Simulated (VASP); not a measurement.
# RbPdO3 (R3m) in VASP: relaxation of the atoms with PBEsol

Aim: the relaxation of the atoms of RbPdO3 with PBEsol.

All numbers are computed with VASP 6.6.1; they aren't measurements. Logs are shortened: lines on timing, memory, paths and dates and some standing lists are left out, and cuts for length are marked.

### 1 The cell of the first run

Symmetry: R3m, No. 160, trigonal system. Conventional cell: a = 5.838 Å, b = 5.838 Å, c = 7.150 Å, α = 90.00°, β = 90.00°, γ = 120.00°. Within 3.9 Å of Rb (site symmetry 3m) lie 12 O at 2.71 to 3.13 Å and 8 Pd at 3.32 to 3.83 Å. Within 2.7 Å of Pd (site symmetry 3m) lie 6 O at 2.06 Å. Within 2.8 Å of O (site symmetry m) lie 2 Pd at 2.06 Å and 1 Rb at 2.71 Å.

### 2 Relaxation of the atoms, PBEsol

File INCAR:

```
  PREC = Accurate
  ENCUT = 520
  EDIFF = 1E-6
  ISMEAR = -1
  SIGMA = 0.1
  LREAL = False
  LASPH = True
  NELM = 60
  ALGO = Normal
  ISIF = 2
  LWAVE = False
  LCHARG = False
  GGA = PS
  IBRION = 2
  NSW = 50
  EDIFFG = -0.01
```

File KPOINTS:

```
regular mesh
0
Gamma
  4 4 4
```

File POSCAR:

```
RbPdO3
1.0
    4.1283100000      0.0000000000      0.0000000000
    0.0000000000      4.1283100000      0.0000000000
    0.0000000000      0.0000000000      4.1283100000
Rb Pd O
1 1 3
Direct
    0.5363300000      0.4636700000      0.5363300000
    0.0000000000      0.0000000000      0.0000000000
    0.0000000000      0.0000000000      0.5000000000
    0.0000000000      0.5000000000      0.0000000000
    0.5000000000      0.0000000000      0.0000000000
```

Potentials or basis: VASP PAW PBE potentials, release 64 (Rb_sv, Pd, O).

The run is started by

```bash
> cat potpaw_PBE.64/Rb_sv/POTCAR potpaw_PBE.64/Pd/POTCAR potpaw_PBE.64/O/POTCAR > POTCAR
> mpirun -np 1 vasp_std > vasp.out
```

OUTCAR:

```text
PREC = Accurate
   ENCUT = 520
   EDIFF = 1E-6
   ISMEAR = -1
   LREAL = False
   LASPH = True
   NELM = 60
   ISIF = 2
   GGA = PS
   IBRION = 2
   NSW = 50
   EDIFFG = -0.01

 ion  position               nearest neighbor table
   1  0.536  0.464  0.536-   3 2.71   4 2.71   5 2.71   5 2.93   3 2.93   4 2.93   5 2.93   3 2.93
                             4 2.93   5 3.13   3 3.13   4 3.13   2 3.32   2 3.50   2 3.50   2 3.50
   2  0.000  0.000  0.000-   3 2.06   4 2.06   5 2.06   3 2.06   4 2.06   5 2.06   1 3.32   1 3.50
                             1 3.50   1 3.50   1 3.67   1 3.67   1 3.67   1 3.83
   3  0.000  0.000  0.500-   2 2.06   2 2.06   1 2.71   1 2.93   1 2.93   1 3.13
   4  0.000  0.500  0.000-   2 2.06   2 2.06   1 2.71   1 2.93   1 2.93   1 3.13
   5  0.500  0.000  0.000-   2 2.06   2 2.06   1 2.71   1 2.93   1 2.93   1 3.13

  LATTYP: Found a simple cubic cell.
 ALAT       =     4.1283100000

  Lattice vectors:

 A1 = (   4.1283100000,   0.0000000000,   0.0000000000)
 A2 = (   0.0000000000,   4.1283100000,   0.0000000000)
 A3 = (   0.0000000000,   0.0000000000,   4.1283100000)

Analysis of symmetry for initial positions (statically):
=====================================================================
 Subroutine PRICEL returns:
 Original cell was already a primitive cell.

 Routine SETGRP: Setting up the symmetry group for a
 simple cubic supercell.

 Subroutine GETGRP returns: Found  6 space group operations
 (whereof  6 operations were pure point group operations)
 out of a pool of 48 trial point group operations.

The static configuration has the point symmetry C_3v.

Analysis of symmetry for dynamics (positions and initial velocities):
=====================================================================
 Subroutine PRICEL returns:
 Original cell was already a primitive cell.

 Routine SETGRP: Setting up the symmetry group for a
 simple cubic supercell.

 Subroutine GETGRP returns: Found  6 space group operations
 (whereof  6 operations were pure point group operations)
 out of a pool of 48 trial point group operations.

The dynamic configuration has the point symmetry C_3v.

 Subroutine INISYM returns: Found  6 space group operations
 (whereof  6 operations are pure point group operations),
 and found     1 'primitive' translations

----------------------------------------------------------------------------------------

                                     Primitive cell

  volume of cell :      70.3586

  direct lattice vectors                    reciprocal lattice vectors
     4.128310000  0.000000000  0.000000000     0.242229871  0.000000000  0.000000000
     0.000000000  4.128310000  0.000000000     0.000000000  0.242229871  0.000000000
     0.000000000  0.000000000  4.128310000     0.000000000  0.000000000  0.242229871

  length of vectors
     4.128310000  4.128310000  4.128310000     0.242229871  0.242229871  0.242229871

  position of ions in fractional coordinates (direct lattice)
     0.536330000  0.463670000  0.536330000
     0.000000000  0.000000000  0.000000000
     0.000000000  0.000000000  0.500000000
     0.000000000  0.500000000  0.000000000
     0.500000000  0.000000000  0.000000000

  ion indices of the primitive-cell ions
   primitive index   ion index
                 1           1
                 2           2
                 3           3
                 4           4
                 5           5

----------------------------------------------------------------------------------------

 KPOINTS: regular mesh

Automatic generation of k-mesh.
 Grid dimensions read from file:
 generate k-points for:    4    4    4

 Generating k-lattice:

  Cartesian coordinates                     Fractional coordinates (reciprocal lattice)
     0.060557468  0.000000000  0.000000000     0.250000000  0.000000000  0.000000000
     0.000000000  0.060557468  0.000000000     0.000000000  0.250000000  0.000000000
     0.000000000  0.000000000  0.060557468     0.000000000  0.000000000  0.250000000

  Length of vectors
     0.060557468  0.060557468  0.060557468

  Shift w.r.t. Gamma in fractional coordinates (k-lattice)
     0.000000000  0.000000000  0.000000000

 Subroutine IBZKPT returns following result:
 ===========================================

 Found     13 irreducible k-points:

 Following reciprocal coordinates:
            Coordinates               Weight
  0.000000  0.000000  0.000000      1.000000
  0.250000  0.000000  0.000000      6.000000
  0.500000  0.000000  0.000000      3.000000
  0.250000  0.250000  0.000000      6.000000
  0.250000  0.000000  0.250000      6.000000
  0.500000  0.250000  0.000000     12.000000
  0.500000  0.500000  0.000000      3.000000
  0.250000  0.250000  0.250000      6.000000
  0.250000 -0.250000  0.250000      2.000000
  0.500000  0.250000  0.250000      6.000000
  0.250000  0.500000  0.250000      6.000000
  0.500000  0.500000  0.250000      6.000000
  0.500000  0.500000  0.500000      1.000000
   k-points           NKPTS =     13   k-points in BZ     NKDIM =     13   number of bands    NBANDS=     22
   number of dos      NEDOS =    301   number of ions     NIONS =      5
   total plane-waves  NPLWV =  32768
   dimension x,y,z NGX =    32 NGY =   32 NGZ =   32
   dimension x,y,z NGXF=    64 NGYF=   64 NGZF=   64
   ions per type =               1   1   3
   NGX,Y,Z   is equivalent  to a cutoff of  12.89, 12.89, 12.89 a.u.
   NGXF,Y,Z  is equivalent  to a cutoff of  25.77, 25.77, 25.77 a.u.
 SYSTEM =  unknown system
   PREC   = accura    normal or accurate (medium, high low for compatibility)
   ISTART =      0    job   : 0-new  1-cont  2-samecut
   ICHARG =      2    charge: 1-file 2-atom 10-const
   ISPIN  =      1    spin polarized calculation?
   LNONCOLLINEAR =      F non collinear calculations
   LSORBIT =      F    spin-orbit coupling
   LASPH  =      T    aspherical Exc in radial PAW
   ENCUT  =  520.0 eV  38.22 Ry    6.18 a.u.   7.68  7.68  7.68*2*pi/ulx,y,z
   NELM   =     60;   NELMIN=  2; NELMDL= -5     # of ELM steps
   EDIFF  = 0.1E-05   stopping-criterion for ELM
   LREAL  =      F    real-space projection
   EDIFFG = -.1E-01   stopping-criterion for IOM
   NSW    =     50    number of steps for IOM
   IBRION =      2    ionic relax: 0-MD 1-quasi-New 2-CG
   NFREE  =      1    steps in history (QN), initial steepest desc. (CG)
   ISIF   =      2    stress and relaxation
   ISYM   =      2    0-nonsym 1-usesym 2-fastsym
   POTIM  = 0.5000    time-step for ionic-motion
   TEBEG  =    0.0;   TEEND  =   0.0 temperature during run
   PSTRESS=    0.0 pullay stress
   NELECT =      37.0000    total number of electrons
   NUPDOWN=      -1.0000    fix difference up-down
   EMIN   =  10.00;   EMAX   =-10.00  energy-range for DOS
   EFERMI =   0.00;   METHOD = LEGACY
   ISMEAR =    -1;   SIGMA  =   0.10  broadening in eV -4-tet -1-fermi 0-gaus
   EFERMI_NEDOS =   21; number of points for ismear=-14 and -15
   IALGO  =     38    algorithm
   IMIX   =      4    mixing-type and parameters
     AMIX     =   0.40;   BMIX     =  1.00
     AMIX_MAG =   1.60;   BMIX_MAG =  1.00
  volume/ion in A,a.u.               =      14.07        94.96
  Fermi-wavevector in a.u.,A,eV,Ry     =   1.321406  2.497096 23.757339  1.746115
  Thomas-Fermi vector in A             =   2.451163
   LORBIT       =      0    0 simple, 1 ext, 2 COOP (PROOUT), +10 PAW based schemes
   GGA     = PS    functional components
   LHFCALC =     F    Hartree Fock is set to
   AEXX    =    0.0000 exact exchange contribution
   IVDW    =     0    specifies the selected vdW correction
   LEPSILON=     F    determine dielectric tensor
   LRPA    =     F    only Hartree local field effects (RPA)
 conjugate gradient relaxation of ions
 non-spin polarized calculation
  energy-cutoff  :      520.00
  volume of cell :       70.36
 maximum number of plane-waves:      1924
 NGX is ok and might be reduce to    32
   NGX = 15   NGY = 15   NGZ = 15

--------------------------------------- Ionic step        1  -------------------------------------------

 number of electron      37.0000020 magnetization

 Free energy of the ion-electron system (eV)
  ---------------------------------------------------
  ext. energy  EPLUGINS =         0.00000000
  ---------------------------------------------------
  free energy    TOTEN  =       -24.68379980 eV

  energy without entropy =      -24.45242005  energy(sigma->0) =      -24.56810993

------------------------ aborting loop because EDIFF is reached ----------------------------------------

  FORCE on cell =-STRESS in cart. coord.  units (eV):
  Direction    XX          YY          ZZ          XY          YZ          ZX
  --------------------------------------------------------------------------------------
  -------------------------------------------------------------------------------------
  Total       -3.2014698     -3.2014698     -3.2014698     -0.2467433     -0.2467433      0.2467433
  in kB      -72.9026119    -72.9026119    -72.9026119     -5.6187407     -5.6187407      5.6187407
  external PRESSURE =     -72.9026119 kB  Pullay stress =       0.0000000 kB
[... 258 lines left out ...]
  energy  without entropy=      -24.5625612880  energy(sigma->0) =      -24.67870461

--------------------------------------- Ionic step        8  -------------------------------------------

 number of electron      36.9999967 magnetization

 Free energy of the ion-electron system (eV)
  ---------------------------------------------------
  ext. energy  EPLUGINS =         0.00000000
  ---------------------------------------------------
  free energy    TOTEN  =       -24.79494505 eV

  energy without entropy =      -24.56261284  energy(sigma->0) =      -24.67877894

 E-fermi :   1.7194     XC(G=0): -10.7894

 val. band max:        1.7132470761   @ k =   0.5000   0.2500   0.2500
 cond. band min:       1.7453572515   @ k =   0.5000   0.5000   0.0000
 fundamental gap:      0.0321101754
 Fermi energy:         1.7193578185

 k-point     1 :       0.0000    0.0000    0.0000
  band No.  band energies     occupation
      1     -21.7906      2.00000
      2     -15.3335      2.00000
      3     -14.6278      2.00000
      4     -14.6278      2.00000
      5      -6.0319      2.00000
      6      -6.0319      2.00000
[... 346 lines left out ...]
  FREE ENERGIE OF THE ION-ELECTRON SYSTEM (eV)
  ---------------------------------------------------
  free  energy   TOTEN  =       -24.7949450499 eV

  energy  without entropy=      -24.5626128383  energy(sigma->0) =      -24.67877894

 reached required accuracy - stopping structural energy minimisation
```

Wall time 71 s (1 thread of Intel Xeon Platinum 8259CL at 2.50GHz (Skylake/Cascade Lake), shared host); peak memory 0.19 GiB.

What came out:

```
Free energy                  : -24.7949 eV
Energy gained by relaxing    : 22.2 meV/atom
Ionic steps                  : 8
Pressure after relaxing      : -8.1 GPa
Largest force after relaxing : 0.004 eV/Å
Band gap on the k mesh       : zero (an odd number of electrons rules out a gap without spin polarisation)
```

Forces in eV/Å, atoms in the order of the input:
```
Rb   0.000  0.000  0.000
Pd  -0.002  0.002 -0.002
O   -0.001  0.001  0.004
O   -0.001 -0.004 -0.001
O    0.004  0.001 -0.001
```

The path:
| step | energy change (eV) | largest force (eV/Å) | pressure (GPa) |
| --- | --- | --- | --- |
| 1 | 0.0000 | 0.9069 | -7.29 |
| 2 | -0.0442 | 0.6785 | -7.62 |
| 3 | -0.1011 | 0.2178 | -8.02 |
| 4 | -0.1105 | 0.0516 | -8.13 |
| 5 | -0.1109 | 0.0380 | -8.15 |
| 6 | -0.1109 | 0.0395 | -8.14 |
| 7 | -0.1110 | 0.0250 | -8.17 |
| 8 | -0.1111 | 0.0039 | -8.13 |

Final structure:
```
Rb Pd O
1.0
     4.12831    0.00000    0.00000
     0.00000    4.12831    0.00000
     0.00000    0.00000    4.12831
Rb Pd O
1 1 3
Direct
  0.50726 0.49274 0.50726
  0.00731 0.99269 0.00731
  0.00728 0.99272 0.50719
  0.00728 0.49281 0.00728
  0.50719 0.99272 0.00728
```

Levels at points of the mesh, in eV from the Fermi level:
| k point | band 15 | band 16 | band 17 | band 18 | band 19 | band 20 | band 21 | band 22 |
| --- | --- | --- | --- | --- | --- | --- | --- | --- |
| (0.00, 0.00, 0.00) | -1.66 | -0.93 | -0.93 | -0.93 | -0.54 | -0.54 | -0.54 | 6.21 |
| (0.50, 0.00, 0.00) | -1.66 | -1.31 | -0.91 | -0.91 | 0.20 | 0.20 | 1.41 | 9.01 |
| (0.50, 0.50, 0.00) | -1.01 | -0.20 | -0.12 | -0.05 | 0.03 | 0.03 | 3.73 | 9.63 |
| (0.50, 0.50, 0.50) | -0.09 | -0.09 | 0.36 | 0.36 | 0.36 | 3.73 | 3.73 | 8.63 |

Caveat: the k points lie up to 0.38 Å⁻¹ apart, too coarse for converged energies and pressures of a metal; the PAW data sets were made with another functional, which shifts forces and pressure a little; an odd number of electrons without spin polarisation forces a metal; a magnetic or distorted state may lie lower.
